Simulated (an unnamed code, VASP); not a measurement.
**Mn3O4 (Hausmannite): VASP beside the unnamed code**

Wanted: the spread between two codes on one cell, functional and k mesh.

Method: plane waves, with VASP 6.6.1 beside it; single point at PBE, DFT+U, in the unnamed code.

In doubt: warnings of the run leave room for a lower electronic state, so energies may not be the lowest and differences between runs may mislead.

**1. The structure**

Symmetry: I4_1/amd, No. 141, tetragonal system. The conventional cell has a = 5.765 Å, b = 5.765 Å, c = 9.442 Å, α = 90.00°, β = 90.00°, γ = 90.00°. Nearest to Mn lie 4 O at 2.04 Å. Nearest to Mn lie 6 O at 1.93 to 2.28 Å. O has 4 Mn at 1.93 to 2.28 Å nearest. Farther neighbours and most contacts between anions are not listed.

**2. The unnamed code: single point, PBE, DFT+U**

The unnamed code runs on its default PAW (the set named soft_2) files.

With cell and atoms fixed, the geometry can't cause a difference; cores, projectors, grids and the points listed under the comparison can.

input.yaml

```yaml
crystal:
  lattice:
    - [-2.8825, 2.8825, 4.721]
    - [2.8825, -2.8825, 4.721]
    - [2.8825, 2.8825, -4.721]
  atoms:
    - { symbol: Mn, position: [0.0, 0.0, 0.0], spin: 4.5 }
    - { symbol: Mn, position: [0.75, 0.25, 0.5], spin: -4.5 }
    - { symbol: Mn, position: [0.875, 0.625, 0.25], spin: 4.5 }
    - { symbol: Mn, position: [0.375, 0.625, 0.25], spin: 4.5 }
    - { symbol: Mn, position: [0.375, 0.625, 0.75], spin: 4.5 }
    - { symbol: Mn, position: [0.375, 0.125, 0.75], spin: 4.5 }
    - { symbol: O, position: [0.6061, 0.3839, 0.2222] }
    - { symbol: O, position: [0.1339, 0.4117, 0.2778] }
    - { symbol: O, position: [0.1617, 0.3839, 0.7778] }
    - { symbol: O, position: [0.1339, 0.8561, 0.7222] }
    - { symbol: O, position: [0.1439, 0.8661, 0.2778] }
    - { symbol: O, position: [0.6161, 0.3939, 0.7778] }
    - { symbol: O, position: [0.5883, 0.8661, 0.7222] }
    - { symbol: O, position: [0.6161, 0.8383, 0.2222] }
hamiltonian:
  xc: pbe
  pseudopotentials: { kind: paw }
  hubbard: { sites: [{ species: Mn, l: d, u_eff: 4.0 }] }
magnetization:
  spin_polarized: true
kpoints:
  mp_grid: { grid: [6, 6, 6] }
scf:
  occupations: { method: fermi_dirac, width: 0.05 }
  n_extra_bands: 22
output:
  forces: true
  stress: true
  eigenvalues: true
```

Started as:

```sh
> dft run input.yaml --threads 4 --pin off --max-ram 9216MiB --backend cpu --events-out ev --progress --plain --runs-dir out
```

Numbers of over 12 decimals in the logs are rounded to 6 here.

Log:

```text
Warning: the band count 91 (scf.n_extra_bands) hosts the net moment |M| = 18.0000 μB (N_el = 138) but caps the reachable moment at 2·n_bands − N_el = 44.0000 μB, below the 99 bands that the automatic rule leaves for it — a moment growing past the seed, or the majority channel's smearing tail, pins there with fewer empty majority states than that count leaves; raise or omit scf.n_extra_bands unless the cap is intended
Mn: projections on atomic orbitals take those of the free atom [Ne] 3s2 3p6 3d5 4s2, of charge +0.00 (hamiltonian.pseudopotentials.projection_atoms); the dataset's partial waves leave at most 9.0e-7 of an orbital's norm unspanned inside its sphere
O: projections on atomic orbitals take those of the free atom [He] 2s2 2p4, of charge +0.00 (hamiltonian.pseudopotentials.projection_atoms); the dataset's partial waves leave at most 1.9e-8 of an orbital's norm unspanned inside its sphere
scf.n_extra_bands = 22 over 69 filled bands (N_el = 138.0): the run solves 91 bands
Engine: dft, aarch64-unknown-linux-gnu
Pseudopotentials: kind: paw
Pseudopotential: Mn, paw, valence charge 15, recommended cutoff 420 eV (normal), Mn.paw
Pseudopotential: O, paw, valence charge 6, recommended cutoff 420 eV (normal), O.paw
Functional definition: PBE
  parameter kappa = 0.804
  parameter beta = 0.066725
  exchange = pbe_x(kappa = kappa, mu = beta*pi^2/3)
  correlation = pbe_c(beta = beta)
Crystal: 14 atoms, lattice volume = 156.903 Å³
Basis set: ecut = 420 eV, 3079 PW (Γ), exchange–correlation on 90×90×90 points (8 copies of the dense FFT grid, shifted against one another)
Bands: 91, of which v1, the nominal top of the filled ones, is band 69 counted from 1 (68 counted from 0)
Symmetry: 8 space group operations
Space group: I-4m2 (ITA 119), of the structure as read, at distance tolerance 5.4e-5 Å
Magnetic group: BNS 119.315 (UNI 975), of the structure as read, at distance tolerance 5.4e-5 Å
k-points: 30 of 216 (time reversal used)
Non-local potential: Mn, projectors of the file, l = 0: 3, l = 1: 2, l = 2: 3, l = 3: 1
Non-local potential: O, projectors of the file, l = 0: 2, l = 1: 2, l = 2: 1
PAW form: soft (Blöchl's): semilocal exchange-correlation on the pseudo side does not see the compensation charge
PAW one-centre angular grid: Mn, 590 points (default); XC on 64 Gauss nodes
PAW one-centre angular grid: O, 110 points (default); XC on 64 Gauss nodes
Initial density: superposition of atomic densities (chi_scale 0.1, normalization cell, long waves kept (reshape's long-wave potential 0.02 eV rms))
Starting moments: Σ|m| = 27 μB on 6 of 14 sites
Initial wavefunctions: pseudopotential atomic-orbital guess
Functional: x = pbe(κ = 0.804, μ = 0.219515), c = pbe(β = 0.066725)
SCF iter   1: F=—  HF=-27929.491027 eV  |F-HF|=—  |Δ(HF+E_count)|=         —  Δρ=8.86e-2 (↑8.86e-2 ↓8.16e-2)  dr2=3.59e1  dr2_m=9.59e-1  M=16.000 μB ∫|m|=26.528 μB  β_m=1.00  ethr=3.10e-3  ⟨swp⟩=6.1  Hψ=17252  notcnv=0  defer=45
preconditioner: auto → Kerker (q_TF=auto, 2.671 Å⁻¹)  [metal: Δε(μ)=0.007 eV  Ē_g=10.143 eV  σ=0.050 eV  W_gap=0.04  n_scr=60 (ndim 8)  ℏωp=28.1 eV  f_vac=0.000  D(μ)=2.45/eV (n_scr^D=14)]
spin=Collinear: Kerker preconditioning applied to the charge; magnetization (m = ρ↑ − ρ↓) channel mixes plain (no charge-response kernel on spin).
SCF iter   2: F=—  HF=-27925.899226 eV  |F-HF|=—  |Δ(HF+E_count)|=    3.59e0  Δρ=3.78e-2 (↑3.78e-2 ↓3.10e-2)  dr2=5.78e0  dr2_m=3.96e-1  M=16.000 μB ∫|m|=27.021 μB  β_m=1.00  ethr=3.10e-3  ⟨swp⟩=3.0  Hψ=12495  notcnv=0  defer=407
SCF iter   3: F=—  HF=-27925.500933 eV  |F-HF|=—  |Δ(HF+E_count)|=   3.98e-1  Δρ=2.08e-2 (↑2.08e-2 ↓1.58e-2)  dr2=1.82e0  dr2_m=6.40e-2  M=16.000 μB ∫|m|=26.935 μB  β_m=1.00  ethr=3.10e-3  ⟨swp⟩=2.2  Hψ=8253  notcnv=0  defer=383
SCF iter   4: F=—  HF=-27925.713712 eV  |F-HF|=—  |Δ(HF+E_count)|=   2.13e-1  Δρ=1.00e-2 (↑1.00e-2 ↓8.55e-3)  dr2=2.81e-1  dr2_m=2.92e-2  M=16.000 μB ∫|m|=26.823 μB  β_m=0.30  ethr=1.32e-3  ⟨swp⟩=3.6  Hψ=11788  notcnv=0  defer=380
SCF iter   5: F=—  HF=-27926.065469 eV  |F-HF|=—  |Δ(HF+E_count)|=   3.52e-1  Δρ=6.94e-3 (↑6.94e-3 ↓3.83e-3)  dr2=7.74e-2  dr2_m=2.57e-2  M=16.000 μB ∫|m|=26.706 μB  β_m=0.30  ethr=2.04e-4  ⟨swp⟩=3.2  Hψ=10823  notcnv=0  defer=392
SCF iter   6: F=—  HF=-27926.259673 eV  |F-HF|=—  |Δ(HF+E_count)|=   1.94e-1  Δρ=5.61e-3 (↑5.61e-3 ↓3.96e-3)  dr2=2.76e-2  dr2_m=2.52e-2  M=16.000 μB ∫|m|=26.607 μB  β_m=0.30  ethr=5.61e-5  ⟨swp⟩=2.8  Hψ=8294  notcnv=0  defer=392
SCF iter   7: F=—  HF=-27926.369077 eV  |F-HF|=—  |Δ(HF+E_count)|=   1.09e-1  Δρ=4.33e-3 (↑3.67e-3 ↓4.33e-3)  dr2=5.92e-3  dr2_m=2.12e-2  M=16.000 μB ∫|m|=26.524 μB  β_m=0.30  ethr=2.00e-5  ⟨swp⟩=2.9  Hψ=10056  notcnv=0  defer=392
SCF iter   8: F=—  HF=-27926.440187 eV  |F-HF|=—  |Δ(HF+E_count)|=   7.11e-2  Δρ=4.31e-3 (↑4.31e-3 ↓3.65e-3)  dr2=1.46e-3  dr2_m=2.25e-2  M=16.000 μB ∫|m|=26.444 μB  β_m=0.30  ethr=4.29e-6  ⟨swp⟩=2.4  Hψ=10494  notcnv=0  defer=386
SCF iter   9: F=—  HF=-27926.481674 eV  |F-HF|=—  |Δ(HF+E_count)|=   4.15e-2  Δρ=4.08e-3 (↑4.08e-3 ↓3.40e-3)  dr2=9.65e-4  dr2_m=1.99e-2  M=16.000 μB ∫|m|=26.381 μB  β_m=0.30  ethr=1.06e-6  ⟨swp⟩=2.4  Hψ=10166  notcnv=0  defer=384
SCF iter  10: F=—  HF=-27926.507917 eV  |F-HF|=—  |Δ(HF+E_count)|=   2.62e-2  Δρ=3.39e-3 (↑3.15e-3 ↓3.39e-3)  dr2=5.48e-4  dr2_m=1.52e-2  M=16.000 μB ∫|m|=26.332 μB  β_m=0.30  ethr=6.99e-7  ⟨swp⟩=2.5  Hψ=10797  notcnv=0  defer=383
[...]
Mixer restart at iter 11: flushing history
spin-set hold released at iteration 11 (site moments contracting): the magnetisation degrees of freedom join the quasi-Newton model from the next iteration; the mixer history was flushed
SCF iter  12: F=—  HF=-27926.537588 eV  |F-HF|=—  |Δ(HF+E_count)|=   1.22e-2  Δρ=3.19e-3 (↑3.19e-3 ↓2.27e-3)  dr2=1.43e-3  dr2_m=1.07e-2  M=16.000 μB ∫|m|=26.249 μB  β_m=0.42  ethr=3.97e-7  ⟨swp⟩=2.4  Hψ=9068  notcnv=0  defer=383
SCF iter  13: F=—  HF=-27926.559995 eV  |F-HF|=—  |Δ(HF+E_count)|=   2.24e-2  Δρ=1.23e-3 (↑1.23e-3 ↓1.20e-3)  dr2=2.99e-4  dr2_m=2.06e-3  M=16.000 μB ∫|m|=26.127 μB  β_m=0.70  ethr=3.97e-7  ⟨swp⟩=2.6  Hψ=11565  notcnv=0  defer=384
SCF iter  14: F=—  HF=-27926.562931 eV  |F-HF|=—  |Δ(HF+E_count)|=   2.94e-3  Δρ=4.59e-4 (↑4.59e-4 ↓1.27e-4)  dr2=2.97e-4  dr2_m=1.05e-4  M=16.000 μB ∫|m|=26.063 μB  β_m=0.67  ethr=2.17e-7  ⟨swp⟩=2.5  Hψ=10611  notcnv=0  defer=376
SCF iter  15: F=—  HF=-27926.562926 eV  |F-HF|=—  |Δ(HF+E_count)|=   4.84e-6  Δρ=1.39e-4 (↑1.39e-4 ↓1.34e-4)  dr2=9.85e-5  dr2_m=5.91e-6  M=16.000 μB ∫|m|=26.053 μB  β_m=0.77  ethr=2.15e-7  ⟨swp⟩=2.1  Hψ=8799  notcnv=0  defer=370
SCF iter  16: F=—  HF=-27926.562916 eV  |F-HF|=—  |Δ(HF+E_count)|=   1.01e-5  Δρ=4.79e-5 (↑3.84e-5 ↓4.79e-5)  dr2=1.69e-5  dr2_m=6.45e-7  M=16.000 μB ∫|m|=26.053 μB  β_m=0.89  ethr=7.13e-8  ⟨swp⟩=1.8  Hψ=6627  notcnv=0  defer=373
SCF iter  17: F=—  HF=-27926.562913 eV  |F-HF|=—  |Δ(HF+E_count)|=   2.69e-6  Δρ=2.97e-5 (↑2.13e-5 ↓2.97e-5)  dr2=8.22e-6  dr2_m=1.35e-7  M=16.000 μB ∫|m|=26.053 μB  β_m=0.85  ethr=1.23e-8  ⟨swp⟩=2.0  Hψ=9023  notcnv=0  defer=373
SCF iter  18: F=—  HF=-27926.562912 eV  |F-HF|=—  |Δ(HF+E_count)|=   1.34e-6  Δρ=1.79e-5 (↑1.79e-5 ↓1.71e-5)  dr2=2.48e-6  dr2_m=2.78e-8  M=16.000 μB ∫|m|=26.053 μB  β_m=0.92  ethr=5.96e-9  ⟨swp⟩=2.0  Hψ=8385  notcnv=0  defer=373
SCF iter  19: F=—  HF=-27926.562911 eV  |F-HF|=—  |Δ(HF+E_count)|=   4.95e-7  Δρ=7.09e-6 (↑7.09e-6 ↓5.80e-6)  dr2=2.21e-7  dr2_m=4.50e-9  M=16.000 μB ∫|m|=26.053 μB  β_m=0.91  ethr=1.80e-9  ⟨swp⟩=2.0  Hψ=7332  notcnv=0  defer=373
SCF iter  20: F=-27926.562911 eV  HF=-27926.562911 eV  |F-HF|=3.51e-8  |Δ(HF+E_count)|=   1.14e-8  Δρ=3.49e-6 (↑3.49e-6 ↓3.40e-6)  dr2=4.73e-8  dr2_m=1.78e-9  M=16.000 μB ∫|m|=26.053 μB  ethr=7.25e-11  ⟨swp⟩=11.2  Hψ=22722  notcnv=0
SCF 1 converged in 20 iterations: F = -27926.562911 eV  dr2 = 4.73e-8
  greatest PAW one-centre occupation: 1.004 electrons in one spin orbital (limit 2), on the Mn atom at site 1 (counted from 0), in its partial waves of l = 1
WARN: an SCF from antiferromagnetic starting moments (4.54, -4.51, -4.50, -4.50, 4.50, 4.50, 0.00, 0.00, 0.00, 0.00, 0.00, 0.00, 0.00, 0.00 Bohr magnetons, atom by atom) was not made, by what the run has read of turns of its moments that order reads lower: the deck asks for what bars it, or types moments that do (magnetization.spin_polarized, in the input reference, names some of the keys), or the run goes by scf.lower_state_search: light, the default, which as a rule tries one only behind a close that has lost an order of both signs, or on which an open d or half-filled 4f shell of a PAW file has lost a moment that was set nearer to Hund's than to what is left; [rest of the remark cut]
SCF converged after 20 iterations
Magnetization: 16.0000 μB (77.0000 up, 61.0000 down)
Absolute magnetization: 26.0878 μB (∫|ρ↑−ρ↓|, with the PAW one-centre terms)
Spin contamination: 5.1300 ħ² per cell (⟨S²⟩ above its minimum at these occupations)
Per-site moments (μB) at R_I (Å): [(4.029775, 0.841669), (-4.002441, 0.841669), (3.364018, 0.796155), (3.364018, 0.796155), (3.364018, 0.796155), (3.364018, 0.796155), (-0.000104432, 0.796155), (0.014155, 0.796155), (-0.000104432, 0.796155), (0.014155, 0.796155), (0.014155, 0.796155), (-0.000104432, 0.796155), (0.014155, 0.796155), (-0.000104432, 0.796155)]
Free energy (F): -27926.562911 eV
Harris-Foulkes:  -27926.562911 eV  (|F-HF|=3.51e-8)
Internal energy: -27926.562905 eV  (E = F + TS)
E sigma→0 (E₀):  -27926.562908 eV
Entropy (-TS):   -0.000006 eV (-0.000 meV/atom)
Fermi energy:    10.905656 eV
--- Per-component energies (eV) ---
  E_band       = -1817.421734
  E_kinetic    = 3191.294635
  E_local      = -15914.512554  (includes V_loc(G=0)·N_el)
  E_nonlocal   = 1874.188574
  E_hartree    = 6390.217163
  E_xc         = -1260.491524
  E_vxc        = -1610.264432  (∫ρ·V_xc dr)
  E_hubbard    = 7.412562  (on-site DFT+U / exact-exchange correction)
  E_vhub       = -46.562667  (the Hubbard potential's part of the band-sum identity)
  E_paw        = -9080.164021  (= ΣΔE_a)
  E_vpaw       = -2092.014368  (= ΣTr[D̂ρ^β])
  E_aug_tail   = 0.019628  (compensation charges beyond the density's cutoff)
  E_ewald      = -13134.527368
  E_smearing   = -0.000006  (= −TS)
  E_closure    = 0.000000  (closes the sum)
  Σ components = -27926.562911   (vs F -27926.562911, Δ=0.00e0)
--- Forces (eV/Å), atoms counted from 1 ---
  atom   1  Mn     0.00000000     0.00000000     0.00000000
  atom   2  Mn    -0.00000000    -0.00000000    -0.00000000
  atom   3  Mn     0.00000000    -0.19716251    -0.06905945
  atom   4  Mn    -0.19716251    -0.00000000     0.06905945
  atom   5  Mn     0.00000000     0.19716251    -0.06905945
  atom   6  Mn     0.19716251    -0.00000000     0.06905945
  atom   7  O     -0.00000000     0.31069026     0.01417238
  atom   8  O     -0.30704477    -0.00000000    -0.02532312
  atom   9  O      0.00000000    -0.31069026     0.01417238
  atom  10  O      0.30704477    -0.00000000    -0.02532312
  atom  11  O     -0.00000000    -0.30704477     0.02532312
  atom  12  O     -0.31069026     0.00000000    -0.01417238
  atom  13  O     -0.00000000     0.30704477     0.02532312
  atom  14  O      0.31069026     0.00000000    -0.01417238
  max |Σ_I F_I| component: 1.11e-16 eV/Å
--- Stress (GPa, compression-positive) ---
       10.285483      -0.000000       0.000000
       -0.000000      10.285483      -0.000000
        0.000000      -0.000000       7.637625
  P = ⅓ Tr σ = 9.4029 GPa (94.029 kbar)
--- Band table (eV; the first three rows and the last of 60) ---
  k-point 0 ↑: bands = [... 65 lower, 7.6438, 7.7679, 7.7679, 7.9201, 7.9201, 8.7308, 8.9776, 8.9776, ... 18 higher]
  k-point 1 ↑: bands = [... 65 lower, 7.6671, 7.8402, 8.0192, 8.0680, 8.1069, 8.8233, 8.9012, 9.0039, ... 18 higher]
  k-point 2 ↑: bands = [... 65 lower, 7.8573, 8.0671, 8.1585, 8.2646, 8.4815, 8.9514, 8.9906, 9.0604, ... 18 higher]
  k-point 29 ↓: bands = [... 65 lower, 13.7213, 13.9481, 13.9481, 14.0571, 14.0874, 14.0874, 14.0955, 14.3200, ... 18 higher]
Occupation matrices written to <dir>
```

It took 47 s on 4 threads of Arm Neoverse V2, shared host; peak memory 1.1 GiB.

The run ends at a pressure of 9.40 GPa, with forces up to 0.31 eV/Å.

(Continued in part 2 of 2.)

[Lines on the potential files, build, host, timing and source positions are cut from VASP's logs without a mark.]

[Logs are printed without paths, hosts, clocks, repeated set-up lines and the standing remarks that a program may print on its own settings, such as how far it seeks lower states.]

[Hosts, paths, dates, database ids (printed as entryN), source tags and the programs' standing remarks are cut or masked in the printed files.]
